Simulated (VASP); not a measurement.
# LaBi (Fm-3m) in VASP: further runs

One crystal, LaBi, is run at these levels: PBEsol; tasks: single point, relaxation of cell and atoms.

Everything below comes from runs of VASP 6.6.1. Logs are shortened: lines on timing, memory, paths and dates and some standing lists are left out, and cuts for length are marked.

**1. The structure**

The structure is cubic, space group Fm-3m (No. 225). The conventional cell has a = 6.565 Å, b = 6.565 Å, c = 6.565 Å, α = 90.00°, β = 90.00°, γ = 90.00°. La (site symmetry m-3m) has 6 Bi at 3.28 Å as nearest neighbours. Bi (site symmetry m-3m) has 6 La at 3.28 Å as nearest neighbours.

**2. Single point, PBEsol**

Input file INCAR:

```
SYSTEM = LaBi
PREC = Accurate
ENCUT = 520
EDIFF = 1E-6
ISMEAR = 0
SIGMA = 0.1
LREAL = .False.
LASPH = .True.
NELM = 100
ALGO = Normal
ISIF = 2
LWAVE = .False.
LCHARG = .True.
GGA = PS
LELF = .True.
LVHAR = .True.
NBANDS = 20
```

Input file KPOINTS:

```
regular mesh
0
Gamma
  6 6 6
  0 0 0
```

Input file POSCAR:

```
LaBi
1.0
    0.0000000000      3.2825000000      3.2825000000
    3.2825000000      0.0000000000      3.2825000000
    3.2825000000      3.2825000000      0.0000000000
La Bi
1 1
Direct
    0.0000000000      0.0000000000      0.0000000000
    0.5000000000      0.5000000000      0.5000000000
```

Potentials or basis: VASP PAW PBE potentials, release 64 (La, Bi_d).

The run is started by

```console
> cat potpaw_PBE.64/La/POTCAR potpaw_PBE.64/Bi_d/POTCAR > POTCAR
> mpirun -np 1 vasp_std > vasp.out
```

OUTCAR:

```text
SYSTEM = LaBi
   PREC = Accurate
   ENCUT = 520
   EDIFF = 1E-6
   ISMEAR = 0
   LREAL = .False.
   LASPH = .True.
   NELM = 100
   ISIF = 2
   GGA = PS

 ion  position               nearest neighbor table
   1  0.000  0.000  0.000-   2 3.28   2 3.28   2 3.28   2 3.28   2 3.28   2 3.28
   2  0.500  0.500  0.500-   1 3.28   1 3.28   1 3.28   1 3.28   1 3.28   1 3.28

  LATTYP: Found a face centered cubic cell.
 ALAT       =     6.5650000000

  Lattice vectors:

 A1 = (   0.0000000000,   3.2825000000,   3.2825000000)
 A2 = (   3.2825000000,   0.0000000000,   3.2825000000)
 A3 = (   3.2825000000,   3.2825000000,   0.0000000000)

Analysis of symmetry for initial positions (statically):
=====================================================================
 Subroutine PRICEL returns:
 Original cell was already a primitive cell.

 Routine SETGRP: Setting up the symmetry group for a
 face centered cubic supercell.

 Subroutine GETGRP returns: Found 48 space group operations
 (whereof 48 operations were pure point group operations)
 out of a pool of 48 trial point group operations.

The static configuration has the point symmetry O_h .

Analysis of symmetry for dynamics (positions and initial velocities):
=====================================================================
 Subroutine PRICEL returns:
 Original cell was already a primitive cell.

 Routine SETGRP: Setting up the symmetry group for a
 face centered cubic supercell.

 Subroutine GETGRP returns: Found 48 space group operations
 (whereof 48 operations were pure point group operations)
 out of a pool of 48 trial point group operations.

The dynamic configuration has the point symmetry O_h .

 Subroutine INISYM returns: Found 48 space group operations
 (whereof 48 operations are pure point group operations),
 and found     1 'primitive' translations

----------------------------------------------------------------------------------------

                                     Primitive cell

  volume of cell :      70.7366

  direct lattice vectors                    reciprocal lattice vectors
     0.000000000  3.282500000  3.282500000    -0.152322925  0.152322925  0.152322925
     3.282500000  0.000000000  3.282500000     0.152322925 -0.152322925  0.152322925
     3.282500000  3.282500000  0.000000000     0.152322925  0.152322925 -0.152322925

  length of vectors
     4.642156018  4.642156018  4.642156018     0.263831045  0.263831045  0.263831045

  position of ions in fractional coordinates (direct lattice)
     0.000000000  0.000000000  0.000000000
     0.500000000  0.500000000  0.500000000

  ion indices of the primitive-cell ions
   primitive index   ion index
                 1           1
                 2           2

----------------------------------------------------------------------------------------

 KPOINTS: regular mesh

Automatic generation of k-mesh.
 Grid dimensions read from file:
 generate k-points for:    6    6    6

 Generating k-lattice:

  Cartesian coordinates                     Fractional coordinates (reciprocal lattice)
    -0.025387154  0.025387154  0.025387154     0.166666667  0.000000000  0.000000000
     0.025387154 -0.025387154  0.025387154     0.000000000  0.166666667  0.000000000
     0.025387154  0.025387154 -0.025387154     0.000000000  0.000000000  0.166666667

  Length of vectors
     0.043971841  0.043971841  0.043971841

  Shift w.r.t. Gamma in fractional coordinates (k-lattice)
     0.000000000  0.000000000  0.000000000

 Subroutine IBZKPT returns following result:
 ===========================================

 Found     16 irreducible k-points:

 Following reciprocal coordinates:
            Coordinates               Weight
  0.000000  0.000000  0.000000      1.000000
  0.166667  0.000000  0.000000      8.000000
  0.333333  0.000000  0.000000      8.000000
  0.500000  0.000000  0.000000      4.000000
  0.166667  0.166667  0.000000      6.000000
  0.333333  0.166667  0.000000     24.000000
[... 8 lines left out ...]
 -0.333333  0.333333  0.166667     24.000000
 -0.333333  0.500000  0.166667     12.000000
   k-points           NKPTS =     16   k-points in BZ     NKDIM =     16   number of bands    NBANDS=     20
   number of dos      NEDOS =    301   number of ions     NIONS =      2
   total plane-waves  NPLWV =  46656
   dimension x,y,z NGX =    36 NGY =   36 NGZ =   36
   dimension x,y,z NGXF=    72 NGYF=   72 NGZF=   72
   ions per type =               1   1
   NGX,Y,Z   is equivalent  to a cutoff of  12.89, 12.89, 12.89 a.u.
   NGXF,Y,Z  is equivalent  to a cutoff of  25.78, 25.78, 25.78 a.u.
 SYSTEM =  LaBi
   PREC   = accura    normal or accurate (medium, high low for compatibility)
   ISTART =      0    job   : 0-new  1-cont  2-samecut
   ICHARG =      2    charge: 1-file 2-atom 10-const
   ISPIN  =      1    spin polarized calculation?
   LNONCOLLINEAR =      F non collinear calculations
   LSORBIT =      F    spin-orbit coupling
   LASPH  =      T    aspherical Exc in radial PAW
   ENCUT  =  520.0 eV  38.22 Ry    6.18 a.u.   8.63  8.63  8.63*2*pi/ulx,y,z
   NELM   =    100;   NELMIN=  2; NELMDL= -5     # of ELM steps
   EDIFF  = 0.1E-05   stopping-criterion for ELM
   LREAL  =      F    real-space projection
   EDIFFG = 0.1E-04   stopping-criterion for IOM
   NSW    =      0    number of steps for IOM
   IBRION =     -1    ionic relax: 0-MD 1-quasi-New 2-CG
   NFREE  =      0    steps in history (QN), initial steepest desc. (CG)
   ISIF   =      2    stress and relaxation
   ISYM   =      2    0-nonsym 1-usesym 2-fastsym
   POTIM  = 0.5000    time-step for ionic-motion
   TEBEG  =    0.0;   TEEND  =   0.0 temperature during run
   PSTRESS=    0.0 pullay stress
   NELECT =      26.0000    total number of electrons
   NUPDOWN=      -1.0000    fix difference up-down
   EMIN   =  10.00;   EMAX   =-10.00  energy-range for DOS
   EFERMI =   0.00;   METHOD = LEGACY
   ISMEAR =     0;   SIGMA  =   0.10  broadening in eV -4-tet -1-fermi 0-gaus
   EFERMI_NEDOS =   21; number of points for ismear=-14 and -15
   IALGO  =     38    algorithm
   IMIX   =      4    mixing-type and parameters
     AMIX     =   0.40;   BMIX     =  1.00
     AMIX_MAG =   1.60;   BMIX_MAG =  1.00
  volume/ion in A,a.u.               =      35.37       238.68
  Fermi-wavevector in a.u.,A,eV,Ry     =   1.172694  2.216070 18.710871  1.375210
  Thomas-Fermi vector in A             =   2.309118
   LORBIT       =      0    0 simple, 1 ext, 2 COOP (PROOUT), +10 PAW based schemes
   GGA     = PS    functional components
   LHFCALC =     F    Hartree Fock is set to
   AEXX    =    0.0000 exact exchange contribution
   IVDW    =     0    specifies the selected vdW correction
   LEPSILON=     F    determine dielectric tensor
   LRPA    =     F    only Hartree local field effects (RPA)
 non-spin polarized calculation
 Gauss-broadening in eV      SIGMA  =   0.10
  energy-cutoff  :      520.00
  volume of cell :       70.74
 maximum number of plane-waves:      1932
 NGX is ok and might be reduce to    36
   NGX = 17   NGY = 17   NGZ = 17

 number of electron      25.9999996 magnetization

 Free energy of the ion-electron system (eV)
  ---------------------------------------------------
  ext. energy  EPLUGINS =         0.00000000
  ---------------------------------------------------
  free energy    TOTEN  =       -11.77152736 eV

  energy without entropy =      -11.76889999  energy(sigma->0) =      -11.77021368

 E-fermi :   6.7238     XC(G=0):  -9.7223

 val. band max:        6.6349162805   @ k =   0.1667   0.1667   0.0000
 cond. band min:       6.7799324325   @ k =   0.3333   0.3333   0.0000
 fundamental gap:      0.1450161520
 Fermi energy:         6.7238216678

 k-point     1 :       0.0000    0.0000    0.0000
  band No.  band energies     occupation
      1     -25.8782      2.00000
      2     -14.8116      2.00000
      3     -14.8116      2.00000
      4     -14.7587      2.00000
      5     -14.7587      2.00000
      6     -14.7587      2.00000
[... 12 lines left out ...]
     19       8.8441      0.00000
     20       9.0432      0.00000

 k-point     2 :       0.1667    0.0000    0.0000
  band No.  band energies     occupation
      1     -25.8740      2.00000
      2     -14.8164      2.00000
      3     -14.8164      2.00000
      4     -14.7586      2.00000
      5     -14.7572      2.00000
      6     -14.7572      2.00000
[... 12 lines left out ...]
     19       8.9273      0.00000
     20       9.0475      0.00000

 k-point     3 :       0.3333    0.0000    0.0000
  band No.  band energies     occupation
      1     -25.8656      2.00000
      2     -14.8263      2.00000
      3     -14.8263      2.00000
      4     -14.7585      2.00000
      5     -14.7539      2.00000
      6     -14.7539      2.00000
[... 12 lines left out ...]
     19       8.9897      0.00000
     20       9.0522      0.00000

 k-point     4 :       0.5000    0.0000    0.0000
  band No.  band energies     occupation
      1     -25.8615      2.00000
      2     -14.8314      2.00000
      3     -14.8314      2.00000
      4     -14.7586      2.00000
      5     -14.7522      2.00000
      6     -14.7522      2.00000
[... 12 lines left out ...]
     19       9.0170      0.00000
     20       9.0552      0.00000

 k-point     5 :       0.1667    0.1667    0.0000
  band No.  band energies     occupation
      1     -25.8728      2.00000
      2     -14.8213      2.00000
      3     -14.8103      2.00000
      4     -14.7597      2.00000
      5     -14.7561      2.00000
      6     -14.7561      2.00000
[... 12 lines left out ...]
     19       8.8971      0.00000
     20       9.1042      0.00000
[... 169 lines left out ...]
      6     -14.7468      2.00000
[... 12 lines left out ...]
     19       9.0046      0.00000
     20       9.4027      0.00000

 k-point    14 :       0.5000    0.3333    0.1667
  band No.  band energies     occupation
      1     -25.8615      2.00000
      2     -14.8234      2.00000
      3     -14.8115      2.00000
      4     -14.7586      2.00000
      5     -14.7524      2.00000
      6     -14.7502      2.00000
[... 12 lines left out ...]
     19       8.9960      0.00000
     20       9.0532      0.00000

 k-point    15 :      -0.3333    0.3333    0.1667
  band No.  band energies     occupation
      1     -25.8591      2.00000
      2     -14.8241      2.00000
      3     -14.8084      2.00000
      4     -14.7559      2.00000
      5     -14.7544      2.00000
      6     -14.7485      2.00000
[... 12 lines left out ...]
     19       9.0058      0.00000
     20       9.0266      0.00000

 k-point    16 :      -0.3333    0.5000    0.1667
  band No.  band energies     occupation
      1     -25.8585      2.00000
      2     -14.8176      2.00000
      3     -14.8003      2.00000
      4     -14.7591      2.00000
      5     -14.7512      2.00000
      6     -14.7468      2.00000
[... 12 lines left out ...]
     19       9.0046      0.00000
     20       9.0629      0.00000

------------------------ aborting loop because EDIFF is reached ----------------------------------------

  FORCE on cell =-STRESS in cart. coord.  units (eV):
  Direction    XX          YY          ZZ          XY          YZ          ZX
  --------------------------------------------------------------------------------------
  -------------------------------------------------------------------------------------
  Total       -0.0957564     -0.0957564     -0.0957564      0.0000000      0.0000000      0.0000000
  in kB       -2.1688728     -2.1688728     -2.1688728      0.0000000      0.0000000      0.0000000
  external PRESSURE =      -2.1688728 kB  Pullay stress =       0.0000000 kB

 VOLUME and BASIS-vectors are now :
 -----------------------------------------------------------------------------
  energy-cutoff  :      520.00
  volume of cell :       70.74
      direct lattice vectors                 reciprocal lattice vectors
     0.000000000  3.282500000  3.282500000    -0.152322925  0.152322925  0.152322925
     3.282500000  0.000000000  3.282500000     0.152322925 -0.152322925  0.152322925
     3.282500000  3.282500000  0.000000000     0.152322925  0.152322925 -0.152322925

 POSITION                                       TOTAL-FORCE (eV/Angst)
 -----------------------------------------------------------------------------------
      0.00000      0.00000      0.00000        -0.000000      0.000000     -0.000000
      3.28250      3.28250      3.28250         0.000000     -0.000000      0.000000
 -----------------------------------------------------------------------------------
    total drift:                                0.000000      0.000000      0.000000

  FREE ENERGIE OF THE ION-ELECTRON SYSTEM (eV)
  ---------------------------------------------------
  free  energy   TOTEN  =       -11.7715273619 eV

  energy  without entropy=      -11.7688999945  energy(sigma->0) =      -11.77021368
```

Run time: 27 s. Hardware: 1 thread of AMD EPYC 7R13 (Zen 3), shared host; peak memory 0.19 GiB.

Results:

```
Free energy            : -11.7715 eV
Pressure               : -0.2 GPa
Band gap on the k mesh : none (metal or under the smearing width)
```

Levels at points of the mesh, in eV from the Fermi level:
```csv
k point,band 9,band 10,band 11,band 12,band 13,band 14,band 15,band 16,band 17,band 18
"(0.00, 0.00, 0.00)",-16.23,-10.41,0.36,0.36,0.36,1.29,1.29,1.29,1.93,2.10
"(0.50, 0.00, 0.00)",-16.20,-9.35,-3.24,-1.57,-1.57,1.83,2.07,2.07,2.25,2.25
"(0.50, 0.50, 0.00)",-16.32,-9.99,-1.53,-0.20,-0.19,-0.19,2.11,2.14,2.18,2.18
```

Caveat: the PAW data sets were made with another functional, which shifts forces and pressure a little; spin-orbit coupling is left out, which moves the levels of the heavy elements.

**3. Single point, PBEsol (cell and atoms relaxed tightly for response)**

Input file INCAR:

```
ALGO = Normal
EDIFF = 1E-6
ENCUT = 520
GGA = PS
ISIF = 2
ISMEAR = -1
LASPH = T
LCHARG = T
LELF = T
LREAL = F
LVHAR = T
LWAVE = F
NBANDS = 20
NELM = 100
PREC = Accurate
SIGMA = 0.15
```

Input file KPOINTS:

```
k-points
0
Gamma
  12 12 12
```

Input file POSCAR:

```
LaBi
1.0
    0.0000000000      3.2780340480      3.2780340480
    3.2780340480      0.0000000000      3.2780340480
    3.2780340480      3.2780340480      0.0000000000
La Bi
1 1
Direct
    0.0000000000      0.0000000000      0.0000000000
    0.5000000000      0.5000000000      0.5000000000
```

Potentials or basis: VASP PAW PBE potentials, release 64 (La, Bi_d).

The run is started by

```console
> cat potpaw_PBE.64/La/POTCAR potpaw_PBE.64/Bi_d/POTCAR > POTCAR
> mpirun -np 1 vasp_std > vasp.out
```

Wall time 1.7 min (1 thread of AMD EPYC 7R13 (Zen 3), shared host); peak memory 0.26 GiB.

It converged, with:

```
Free energy            : -11.7923 eV
Pressure               : -0.1 GPa
Band gap on the k mesh : none (metal or under the smearing width)
```

Levels at points of the mesh, in eV from the Fermi level:
```tsv
k point	band 11	band 12	band 13	band 14	band 15	band 16
(0.00, 0.00, 0.00)	0.22	0.22	0.22	1.15	1.15	1.15
(0.50, 0.00, 0.00)	-3.40	-1.73	-1.73	1.70	1.95	1.95
(0.50, 0.50, 0.00)	-1.68	-0.34	-0.33	-0.33	1.98	2.01
```

Caveat: the PAW data sets were made with another functional, which shifts forces and pressure a little; spin-orbit coupling is left out, which moves the levels of the heavy elements.

**4. Relaxation of cell and atoms, PBEsol (cell and atoms relaxed tightly for response)**

Input file INCAR:

```
SYSTEM = LaBi
ALGO     = Normal         ! electronic algorithm
EDIFF    = 1E-6           ! SCF threshold, eV
EDIFFG   = -0.001         ! ionic threshold
ENCUT    = 600            ! plane-wave cutoff, eV
GGA      = PS             ! functional
IBRION   = 2              ! ionic algorithm
ISIF     = 3              ! what is computed and relaxed
ISMEAR   = -1             ! smearing method
LASPH    = .TRUE.         ! aspherical terms in the spheres
LCHARG   = .FALSE.        ! write CHGCAR
LREAL    = .FALSE.        ! projectors in reciprocal space
LWAVE    = .FALSE.        ! write WAVECAR
NELM     = 100            ! most SCF steps
NSW      = 80             ! ionic steps
PREC     = Accurate       ! precision mode
SIGMA    = 0.15           ! smearing width, eV
```

Input file KPOINTS:

```
k-points
0
G
  12 12 12
  0 0 0
```

Input file POSCAR:

```
LaBi
1.0
    0.0000000000      3.2784274024      3.2784274024
    3.2784274024      0.0000000000      3.2784274024
    3.2784274024      3.2784274024      0.0000000000
La Bi
1 1
Direct
    0.0000000000      0.0000000000      0.0000000000
    0.5000000000      0.5000000000      0.5000000000
```

The run is started by

```console
> cat potpaw_PBE.64/La/POTCAR potpaw_PBE.64/Bi_d/POTCAR > POTCAR
> mpirun -np 1 vasp_std > vasp.out
```

Wall time 4.1 min (1 thread of AMD EPYC 7R13 (Zen 3), shared host); peak memory 0.31 GiB.

The run converged. Its results:

```
Free energy                            : -11.7929 eV
Relaxed volume                         : 35.19 Å³/atom
Relaxed cell                           : a = 4.634 Å, b = 4.634 Å, c = 4.634 Å, α = 60.00°, β = 60.00°, γ = 60.00°
Space group after relaxing (to 0.05 Å) : Fm-3m (No. 225)
Energy gained by relaxing              : 0.0 meV/atom
Ionic steps                            : 4
Pressure after relaxing                : 0.0 GPa
Band gap on the k mesh                 : none (metal or under the smearing width)
```

Final structure:
```
La Bi
1.0
     0.00000    3.27689    3.27689
     3.27689    0.00000    3.27689
     3.27689    3.27689    0.00000
La Bi
1 1
Direct
  0.00000 0.00000 0.00000
  0.50000 0.50000 0.50000
```

Levels at points of the mesh, in eV from the Fermi level:
```
           k point  band 10  band 11  band 12  band 13  band 14  band 15  band 16  band 17
(0.00, 0.00, 0.00)   -10.58     0.22     0.22     0.22     1.15     1.15     1.15     1.81
(0.50, 0.00, 0.00)    -9.50    -3.40    -1.73    -1.73     1.71     1.95     1.95     2.14
(0.50, 0.50, 0.00)   -10.15    -1.68    -0.35    -0.33    -0.33     1.99     2.02     2.06
```

Caveat: the PAW data sets were made with another functional, which shifts forces and pressure a little; spin-orbit coupling is left out, which moves the levels of the heavy elements.

**5. Overview**

```csv
task,cell,k mesh,cutoff (eV),smearing,gap on the mesh (eV),pressure (GPa)
single point,as given,6 × 6 × 6,520,gaussian 0.1 eV,none,-0.2
single point,cell and atoms relaxed tightly for response,12 × 12 × 12,520,fermi-dirac 0.15 eV,none,-0.1
relaxation of cell and atoms,relaxed from: cell and atoms relaxed tightly for response,12 × 12 × 12,600,fermi-dirac 0.15 eV,none,0.0
```

Alike in all rows: level PBEsol; potentials or basis VASP PAW PBE potentials, release 64 (La, Bi_d); no spin polarisation.

Caveats: the PAW data sets were made with another functional, which shifts forces and pressure a little; spin-orbit coupling is left out, which moves the levels of the heavy elements.

Total energies depend on the potentials used, so only differences within one code and one set of settings carry meaning.
